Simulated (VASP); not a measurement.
# A VASP 6.6.1 single-point calculation on KCaF3

INCAR

```
LCHARG = .FALSE.
NELM = 120
ALGO = Conjugate
NSW = 0
NELECT = 40.1
LREAL = .FALSE.
ISYM = 0
GGA = PE
NBANDS = 28
SIGMA = 0.02
PREC = Accurate
EDIFF = 1E-7
ENCUT = 520
LASPH = .TRUE.
LWAVE = .FALSE.
IBRION = -1
ISMEAR = -1
ISIF = 2
```

KPOINTS

```
KPOINTS created by Atomic Simulation Environment
0
Gamma
4 4 4
0 0 0
```

POSCAR

```
K  Ca F
 1.0000000000000000
     4.6085632425999998    0.0000000000000000    0.0000000000000000
     0.0000000000000000    4.6085632425999998    0.0000000000000000
     0.0000000000000000    0.0000000000000000    4.6085632425999998
 K   Ca  F
   1   1   3
Cartesian
  2.3042816212999999  2.3042816212999999  2.3042816212999999
  0.0000000000000000  0.0000000000000000  0.0000000000000000
  0.0000000000000000  2.3042816212999999  0.0000000000000000
  0.0000000000000000  0.0000000000000000  2.3042816212999999
  2.3042816212999999  0.0000000000000000  0.0000000000000000
```

The recommended PBE PAW datasets give the neutral cell 40 valence electrons.

Command

```
mpirun -np 1 vasp_std
```

OSZICAR

```
N       E                     dE             d eps       ncg     rms           ort
DAV:   1     0.372221032076E+03    0.37222E+03   -0.22866E+04  1008   0.143E+03
DAV:   2    -0.330582537842E+01   -0.37553E+03   -0.36660E+03  1008   0.384E+02
DAV:   3    -0.264795920795E+02   -0.23174E+02   -0.23084E+02  1008   0.973E+01
DAV:   4    -0.281454379710E+02   -0.16658E+01   -0.16611E+01  1008   0.157E+01
DAV:   5    -0.281560743329E+02   -0.10636E-01   -0.10631E-01  1008   0.147E+00
SDA:   6    -0.202852114205E+02    0.78709E+01   -0.10631E-01  1008   0.319E+02   0.000E+00
CGA:   7    -0.247145306724E+02   -0.44293E+01   -0.43399E+01  1008   0.101E+01  -0.334E-01
CGA:   8    -0.250182685652E+02   -0.30374E+00   -0.30552E+00  1008   0.381E+00  -0.155E-01
CGA:   9    -0.251540135717E+02   -0.13575E+00   -0.13821E+00  1008   0.974E-01  -0.147E-01
CGA:  10    -0.251792744014E+02   -0.25261E-01   -0.25280E-01  1008   0.236E-01  -0.209E-03
...
CGA:  29    -0.251888480999E+02   -0.90347E-06   -0.90943E-06  1008   0.114E-05  -0.447E-07
CGA:  30    -0.251888487708E+02   -0.67092E-06   -0.68034E-06  1008   0.904E-06  -0.661E-07
CGA:  31    -0.251888491453E+02   -0.37451E-06   -0.37957E-06  1008   0.498E-06   0.115E-06
CGA:  32    -0.251888494962E+02   -0.35090E-06   -0.34989E-06  1008   0.335E-06   0.102E-07
CGA:  33    -0.251888497302E+02   -0.23401E-06   -0.23778E-06  1008   0.329E-06  -0.191E-07
CGA:  34    -0.251888498984E+02   -0.16826E-06   -0.16861E-06  1008   0.266E-06   0.385E-08
CGA:  35    -0.251888500385E+02   -0.14001E-06   -0.14033E-06  1008   0.177E-06   0.249E-07
CGA:  36    -0.251888501645E+02   -0.12600E-06   -0.13289E-06  1008   0.203E-06  -0.420E-07
CGA:  37    -0.251888502397E+02   -0.75233E-07   -0.75061E-07  1008   0.154E-06   0.370E-08
   1 F= -.25188850E+02 E0= -.25187618E+02  d E =-.246434E-02
```

From OUTCAR

```
k-points           NKPTS =     36   k-points in BZ     NKDIM =     36   number of bands    NBANDS=     28

   NELECT =      40.1000    total number of electrons

   dimension x,y,z NGX =    36 NGY =   36 NGZ =   36
   dimension x,y,z NGXF=    72 NGYF=   72 NGZF=   72

  energy-cutoff  :      520.00
  volume of cell :       97.88
      direct lattice vectors                 reciprocal lattice vectors
     4.608563243  0.000000000  0.000000000     0.216987366  0.000000000  0.000000000
     0.000000000  4.608563243  0.000000000     0.000000000  0.216987366  0.000000000
     0.000000000  0.000000000  4.608563243     0.000000000  0.000000000  0.216987366

 k-points in reciprocal lattice and weights: KPOINTS created by Atomic Simulation Env
   0.00000000  0.00000000  0.00000000       0.016
   0.25000000  0.00000000  0.00000000       0.031
   0.00000000  0.25000000  0.00000000       0.031
   0.00000000  0.00000000  0.25000000       0.031
   0.50000000  0.00000000  0.00000000       0.016
   0.00000000  0.50000000  0.00000000       0.016
   0.00000000  0.00000000  0.50000000       0.016
   0.25000000  0.25000000  0.00000000       0.031
   ...

 E-fermi :   3.5364

 k-point     1 :       0.0000    0.0000    0.0000
  band No.  band energies     occupation
      1     -38.8914      2.00000
      2     -29.7897      2.00000
      3     -21.9874      2.00000
      4     -21.8824      2.00000
      5     -21.8823      2.00000
      6     -19.9735      2.00000
      7     -19.9735      2.00000
      8     -19.9735      2.00000
      9     -13.2424      2.00000
     10     -13.2424      2.00000
     11     -13.2424      2.00000
     12      -3.7469      2.00000
     13      -3.7469      2.00000
     14      -3.7469      2.00000
     15      -3.2018      2.00000
     16      -3.2018      2.00000
     17      -3.2017      2.00000
     18      -3.0713      2.00000
     19      -3.0713      2.00000
     20      -3.0713      2.00000
     21       2.8487      2.00000
     22       5.6848      0.00000
     23       5.6848      0.00000
     24       5.6848      0.00000
     25       5.9472      0.00000
     26       5.9472      0.00000
     27       7.6481      0.00000
     28       7.6481      0.00000

 k-point     2 :       0.2500    0.0000    0.0000
  band No.  band energies     occupation
      1     -38.8899      2.00000
      2     -29.7886      2.00000
      3     -22.1507      2.00000
      4     -21.9495      2.00000
      5     -21.8820      2.00000
      6     -19.9720      2.00000
      7     -19.9720      2.00000
      8     -19.6526      2.00000
      9     -13.2513      2.00000
     10     -13.2397      2.00000
     11     -13.2397      2.00000
     12      -3.9528      2.00000
     13      -3.7089      2.00000
     14      -3.7089      2.00000
     15      -3.3995      2.00000
     16      -3.2851      2.00000
     17      -3.2850      2.00000
     18      -3.2533      2.00000
     19      -3.1066      2.00000
     20      -3.1066      2.00000
     21       3.5472      0.73338
     22       5.8162      0.00000
     23       5.9671      0.00000
     24       5.9671      0.00000
     25       6.0697      0.00000
     26       6.2968      0.00000
     27       7.5397      0.00000
     28       8.1155      0.00000

 ...

  Total       -1.3210757     -1.3210443     -1.3210860     -0.0000028      0.0000068      0.0000021
  in kB      -21.6242782    -21.6237644    -21.6244469     -0.0000466      0.0001106      0.0000346
  external PRESSURE =     -21.6241632 kB  Pullay stress =       0.0000000 kB

 POSITION                                       TOTAL-FORCE (eV/Angst)
 -----------------------------------------------------------------------------------
      2.30428      2.30428      2.30428        -0.000002     -0.000005     -0.000000
      0.00000      0.00000      0.00000         0.000009      0.000008     -0.000014
      0.00000      2.30428      0.00000        -0.000004     -0.000007      0.000009
      0.00000      0.00000      2.30428        -0.000004      0.000001     -0.000004
      2.30428      0.00000      0.00000         0.000002      0.000003      0.000010
 -----------------------------------------------------------------------------------
    total drift:                                0.000000      0.000006     -0.000013

  FREE ENERGIE OF THE ION-ELECTRON SYSTEM (eV)
  ---------------------------------------------------
  free  energy   TOTEN  =       -25.1888502397 eV

  energy  without entropy=      -25.1863858981  energy(sigma->0) =      -25.18761807
```

It converged. Results: pressure -2.2 GPa.

The cell is charged and sits in a uniform background.

On sound settings PBE gives a gap of 5.77 eV on its mesh and a pressure of -3.3 GPa for the intended cell.

The run took about 2.2 min on one core of a shared host (Intel Xeon Platinum 8488C) and held 0.35 GiB at most.
